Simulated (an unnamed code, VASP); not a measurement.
# CuCl in two plane-wave programs, part 2 of 2

Wanted: the spread between two codes on one cell, functional and k mesh. The cell is taken from a series of runs on this material, whose earlier steps may have relaxed, scaled, displaced or heated it; both programs get it as it stands.

VASP 6.6.1 and the unnamed code.

So far: The starting structure; VASP: zone-centre phonons, LDA.

## (3) the unnamed code: zone-centre phonons, LDA

Level of this step: the unnamed code beside VASP: Kohn-Sham DFT, plane waves, LDA (unnamed code).

The unnamed code runs on its default PAW (the set named soft_2) files.

The same cell, functional (in two slightly different forms) and mesh now go to the unnamed code, which takes its cutoff from its data sets.

input.yaml

```yaml
crystal:
  lattice:
    - [1.8412599105, 1.0630517417, 3.0065194026]
    - [-1.8412599105, 1.0630517417, 3.0065194026]
    - [0.0, -2.1261039732, 3.0065192294]
  atoms:
    - { symbol: Cu, position: [0.9914899888, 0.9914899888, 0.9914899888] }
    - { symbol: Cl, position: [0.2415100112, 0.2415100112, 0.2415100112] }
kpoints:
  mp_grid: { grid: [9, 9, 9] }
hamiltonian:
  xc: lda
scf:
  occupations: { method: fixed }
output:
  eigenvalues: true
phonons:
  method: dfpt
  dielectric: true
  rigid_motions: translations
```

The run is started by

```bash
$ dft run input.yaml --threads 2 --pin off --max-ram 5120MiB --backend cpu --events-out ev --progress --plain --runs-dir out
```

Numbers of over 12 decimals in the logs are rounded to 6 here.

The program printed:

```text
Engine: dft, aarch64-unknown-linux-gnu
Pseudopotentials: kind: paw
Pseudopotential: Cu, paw, valence charge 19, recommended cutoff 420 eV (normal), Cu.paw
Pseudopotential: Cl, paw, valence charge 7, recommended cutoff 420 eV (normal), Cl.paw
Functional definition: SPW92
  exchange = slater_x
  correlation = pw_c
Crystal: 2 atoms, lattice volume = 35.309 Å³
Basis set: ecut = 420 eV, 701 PW (Γ), exchange–correlation on 50×50×50 points (8 copies of the dense FFT grid, shifted against one another)
Bands: 17, of which v1, the nominal top of the filled ones, is band 13 counted from 1 (12 counted from 0)
Symmetry: 6 space group operations
k-points: 205 of 729 (irreducible under 2 space group operations, time reversal used)
Non-local potential: Cu, projectors of the file, l = 0: 3, l = 1: 2, l = 2: 3, l = 3: 1
Non-local potential: Cl, projectors of the file, l = 0: 2, l = 1: 2, l = 2: 2
PAW form: soft (Blöchl's): semilocal exchange-correlation on the pseudo side does not see the compensation charge
PAW frozen core: Cu, regenerated for the run's functional, and the local potential with it (the file was generated under x = pbe(κ = 0.804, μ = 0.219515), c = pbe(β = 0.066725))
PAW frozen core: Cl, regenerated for the run's functional, and the local potential with it (the file was generated under x = pbe(κ = 0.804, μ = 0.219515), c = pbe(β = 0.066725))
PAW one-centre angular grid: Cu, 590 points (default); XC on 64 Gauss nodes
PAW one-centre angular grid: Cl, 110 points (default); XC on 64 Gauss nodes
Initial density: superposition of atomic densities (neutral atoms: chi_scale 0, normalization atom), corrected by the library's trained network
Initial wavefunctions: pseudopotential atomic-orbital guess
Functional: x = slater, c = lda
SCF iter   1: F=—  HF=-7600.585236 eV  |F-HF|=—  |Δ(HF+E_count)|=         —  Δρ=1.88e-2  dr2=6.67e-2  ethr=1.77e-3  ⟨swp⟩=5.0  Hψ=15652  notcnv=0  defer=392
preconditioner: auto → none  [insulator: Δε(μ)=0.439 eV  Ē_g=10.821 eV  n_scr=14 (ndim 8)  ℏωp=26.5 eV  f_vac=0.108  ε∞_Penn≈7.0]
SCF iter   2: F=—  HF=-7600.591575 eV  |F-HF|=—  |Δ(HF+E_count)|=   6.34e-3  Δρ=1.90e-2  dr2=8.20e-2  ethr=2.56e-4  ⟨swp⟩=2.0  Hψ=8011  notcnv=0  defer=402
SCF iter   3: F=—  HF=-7600.568194 eV  |F-HF|=—  |Δ(HF+E_count)|=   2.34e-2  Δρ=3.07e-3  dr2=1.40e-3  ethr=2.56e-4  ⟨swp⟩=2.0  Hψ=4976  notcnv=0  defer=402
SCF iter   4: F=—  HF=-7600.567936 eV  |F-HF|=—  |Δ(HF+E_count)|=   2.58e-4  Δρ=1.08e-3  dr2=1.59e-4  ethr=5.38e-6  ⟨swp⟩=2.0  Hψ=5528  notcnv=0  defer=406
SCF iter   5: F=—  HF=-7600.567904 eV  |F-HF|=—  |Δ(HF+E_count)|=   3.11e-5  Δρ=4.62e-5  dr2=5.44e-7  ethr=6.13e-7  ⟨swp⟩=1.1  Hψ=3701  notcnv=0  defer=110
SCF iter   6: F=—  HF=-7600.567902 eV  |F-HF|=—  |Δ(HF+E_count)|=   2.65e-6  Δρ=1.15e-5  dr2=3.02e-8  ethr=2.09e-9  ⟨swp⟩=2.8  Hψ=5207  notcnv=0
SCF iter   7: F=—  HF=-7600.567902 eV  |F-HF|=—  |Δ(HF+E_count)|=   5.57e-9  Δρ=1.38e-6  dr2=2.34e-10  ethr=1.16e-10  ⟨swp⟩=2.2  Hψ=4813  notcnv=0
SCF iter   8: F=-7600.567902 eV  HF=-7600.567902 eV  |F-HF|=5.46e-12  |Δ(HF+E_count)|=  5.46e-11  Δρ=1.29e-7  dr2=4.95e-12  ethr=1.00e-12  ⟨swp⟩=7.7  Hψ=19630  notcnv=0
SCF 1 converged in 8 iterations: F = -7600.567902 eV  dr2 = 4.95e-12
  greatest PAW one-centre occupation: 1.000 electrons in one spin orbital (limit 2), on the Cu atom at site 0 (counted from 0), in its partial waves of l = 1
NSCF: frozen V_eff on 8 k-points
DFPT response loops at Γ: preconditioner auto → none (the input reference at scf.mixing.eps_inf says where Resta's filter doesn't serve); β = 0.50; Broyden in place of MSR1
── the response to a field inside a basis, on 16×16×16 k-points: an SCF that follows is theirs, and a resumed run solves both again ──
Bands: 14, of which v1, the nominal top of the filled ones, is band 13 counted from 1 (12 counted from 0)
k-points: 408 of 4096 (time reversal used)
Initial density: handed on by an earlier stage of this run
Initial wavefunctions: pseudopotential atomic-orbital guess (no wavefunctions were taken with the density)
Eigensolver: Dense (408 Hₖ)
SCF iter   1: F=—  HF=-7600.567525 eV  |F-HF|=—  |Δ(HF+E_count)|=         —  Δρ=1.78e-4  dr2=1.64e-6  ethr=1.00e-1
preconditioner: auto → none  [insulator: Δε(μ)=0.713 eV  Ē_g=8.456 eV  n_scr=14 (ndim 8)  ℏωp=26.5 eV  f_vac=0.094  ε∞_Penn≈10.8]
SCF iter   2: F=—  HF=-7600.567526 eV  |F-HF|=—  |Δ(HF+E_count)|=   8.97e-7  Δρ=2.00e-4  dr2=8.05e-6  ethr=6.30e-9
SCF iter   3: F=—  HF=-7600.567527 eV  |F-HF|=—  |Δ(HF+E_count)|=   1.42e-6  Δρ=1.97e-4  dr2=7.93e-6  ethr=6.30e-9
SCF iter   4: F=-7600.567525 eV  HF=-7600.567525 eV  |F-HF|=4.12e-10  |Δ(HF+E_count)|=   2.34e-6  Δρ=1.09e-5  dr2=1.13e-8  ethr=6.30e-9
SCF 1 converged in 4 iterations: F = -7600.567525 eV  dr2 = 1.13e-8
DFPT response loops at Γ: mixed as the last ones told, above
WARN: field response: inside a basis, on 16×16×16 points, no mesh in reach settles it: take ε∞, Z* and everything formed from them with what they may err, as stated (eps_inf_uncertainty, zstar_uncertainty_e), and compare with field_mesh: kpoints on a denser kpoints.mp_grid
WARN: field response: ε∞ stands inside a basis, on 16×16×16 points; the force constants stand on the 9×9×9 k-mesh, whose period is 13.999 times the interband length at k = (0.0000, 0.0000, 0.0000), direct gap 0.632 eV, under 14: take them and everything formed from them as unconverged, and compare with a denser kpoints.mp_grid
SCF converged after 8 iterations
Free energy (F): -7600.567902 eV
Harris-Foulkes:  -7600.567902 eV  (|F-HF|=5.46e-12)
Internal energy: -7600.567902 eV  (E = F + TS)
E sigma→0 (E₀):  -7600.567902 eV
Fermi energy:    8.582766 eV
--- Per-component energies (eV) ---
  E_band       = -494.174898
  E_kinetic    = 463.891815
  E_local      = -5683.238149  (includes V_loc(G=0)·N_el)
  E_nonlocal   = 439.509742
  E_hartree    = 2497.000011
  E_xc         = -193.484746
  E_vxc        = -235.042965  (∫ρ·V_xc dr)
  E_paw        = -2231.108678  (= ΣΔE_a)
  E_vpaw       = -473.295799  (= ΣTr[D̂ρ^β])
  E_aug_tail   = 0.000271  (compensation charges beyond the density's cutoff)
  E_ewald      = -2893.778320
  E_core_change = 0.640152  (= ΣΔE_core)
  E_smearing   = -0.000000  (= −TS)
  E_closure    = 0.000000  (closes the sum)
  Σ components = -7600.567902   (vs F -7600.567902, Δ=0.00e0)
--- Band table (eV; the first three rows and the last of 205) ---
  k-point 0: bands = [... 9 lower, 6.6009, 8.5826, 8.5828, 8.5828, 9.2146, 15.1235, 15.1235, 15.1248]
  k-point 1: bands = [... 9 lower, 6.5910, 8.1628, 8.5033, 8.5034, 9.8384, 14.8691, 15.3117, 15.3127]
  k-point 2: bands = [... 9 lower, 6.5847, 7.5958, 8.2998, 8.2999, 10.7777, 14.6126, 15.6509, 15.6514]
  k-point 204: bands = [... 9 lower, 6.6639, 6.7978, 7.6488, 7.7977, 12.0058, 14.8293, 15.8994, 16.1116]
--- Phonons (Γ-DFPT): 4 representative perturbations + reference, on 205 of 729 k-points (Σ response iterations 12) ---
  k mesh reduced under 2 symmetry operations, with k and −k counted as one. Each operation leaves every solved perturbation unchanged. A smaller set is not considered because the run solves the response to a homogeneous field
  ASR residual: 7.710e-5 → 0.000e0 eV/Å²; symmetrization residual: 2.314e-5 eV/Å²
  ASR residual per site (eV/Å²): 7.71e-5 4.64e-5
  Γ frequencies (cm⁻¹): 0.00 0.00 0.00 189.65 189.71 189.71
  ε∞ (high-frequency dielectric tensor):
        5.628799     0.000000    -0.000000
        0.000000     5.628799     0.000000
        0.000000     0.000000     5.615198
  ε⁰ (static dielectric tensor: ions relaxed, cell fixed):
        7.355388     0.000000    -0.000000
        0.000000     7.355388     0.000000
        0.000000     0.000000     7.336250
  ε⁰ − ε∞ (ionic part):
        1.726589     0.000000     0.000000
        0.000000     1.726589     0.000000
        0.000000     0.000000     1.721052
  softest optical mode at Γ: 189.65 cm⁻¹; the repairs (sum rule, projections) moved no ω² at Γ by more than (1.19 cm⁻¹)²
  Born effective charges Z* (e; rows j = field, columns β = displacement):
    site 0:
         1.00728    0.00000    0.00000
         0.00000    1.00728    0.00000
         0.00000    0.00000    1.00534
    site 1:
        -1.00728   -0.00000   -0.00000
        -0.00000   -1.00728   -0.00000
        -0.00000   -0.00000   -1.00534
  Z* charge neutrality: 3.590e-4 e pre-enforcement
  solved inside a basis spanned on kpoints, on 16×16×16 k-points, which do not settle them: ε∞ is read to err by 2.6e-2, Z* by 2.0e-2 e (field_mesh: kpoints solves on kpoints); Z* is corrected for what the basis lacks
  optical modes at Γ without the LO–TO term, one row a degenerate level:
      ω (cm⁻¹)  modes    IR ((D/Å)²/amu)
        189.65      1             1.0247
        189.71      2             2.0573
  optical modes at Γ + LO–TO along q̂ = [1.0000, 0.0000, 0.0000]:
      ω (cm⁻¹)  modes    IR ((D/Å)²/amu)
        189.65      1             1.0247
        189.71      1             1.0287
        216.86      1             1.0287
  optical modes at Γ + LO–TO along q̂ = [0.0000, 1.0000, 0.0000]:
      ω (cm⁻¹)  modes    IR ((D/Å)²/amu)
        189.65      1             1.0247
        189.71      1             1.0287
        216.86      1             1.0287
  optical modes at Γ + LO–TO along q̂ = [0.0000, 0.0000, 1.0000]:
      ω (cm⁻¹)  modes    IR ((D/Å)²/amu)
        189.71      2             2.0573
        216.77      1             1.0247
```

It took 95 s on 2 threads of Arm Neoverse V2, shared host.

## (4) Comparison

Known differences besides the potentials themselves: fixed occupations in the unnamed code, narrow Gaussian smearing in VASP; VASP's response is taken on the typed mesh, the unnamed code refines its own for the field response alone; the data sets hold 26 valence electrons in the unnamed code (on its default PAW (the set named soft_2) files) and 18 in VASP; the cutoff is 420 eV in the unnamed code and 600 eV in VASP; VASP's log shows a relativistic correction to its local exchange, the unnamed code's none. Total energies have different zeros and are not compared.

Compared:

```csv
quantity,unnamed code,VASP,difference
ε∞ xx,5.63,5.83,-3.41 %
ε∞ yy,5.63,5.83,-3.41 %
ε∞ zz,5.62,5.83,-3.63 %
Born charge of Cu1 (mean of the diagonal) (e),1.01,1.04,-0.04
Born charge of Cl2 (mean of the diagonal) (e),-1.01,-1.04,+0.04
optical mode 1 to 2 (cm⁻¹),189.7,191.6,-1.02 %
optical mode 3 (cm⁻¹),189.7,191.8,-1.11 %
```

Modes are paired by rising frequency, not by their patterns, so a pair may set unlike modes beside each other; they are those without the splitting of longitudinal modes.

## (5) Summary of results

```
r.m.s. difference of the optical zone-centre modes, each program's sorted by frequency (zone-centre phonons, LDA) : 2.0 cm⁻¹
difference in ε∞ zz (zone-centre phonons, LDA)                                                                    : -3.6 %
```

In words: The r.m.s. difference of the optical zone-centre modes, each program's sorted by frequency is 2.0 cm⁻¹ (zone-centre phonons, LDA). The data sets hold unlike numbers of valence electrons (26 in the unnamed code and 18 in VASP), so part of the differences may come from the potentials. Among the rows given in per cent, the largest difference of the zone-centre phonons, LDA pair is in ε∞ zz, -3.6 %. Such differences can come from data sets, numerical settings and the points named under the comparisons, not from the functional's error against experiment.

[Lines on the potential files, build, host, timing and source positions are cut from VASP's logs without a mark.]

[Logs are printed without paths, hosts, clocks, repeated set-up lines and the standing remarks that a program may print on its own settings, such as how far it seeks lower states.]

[Hosts, paths, dates, database ids (printed as entryN), source tags and the programs' standing remarks are cut or masked in the printed files.]

[VASP runs that did not converge can be left out without a line of their own.]
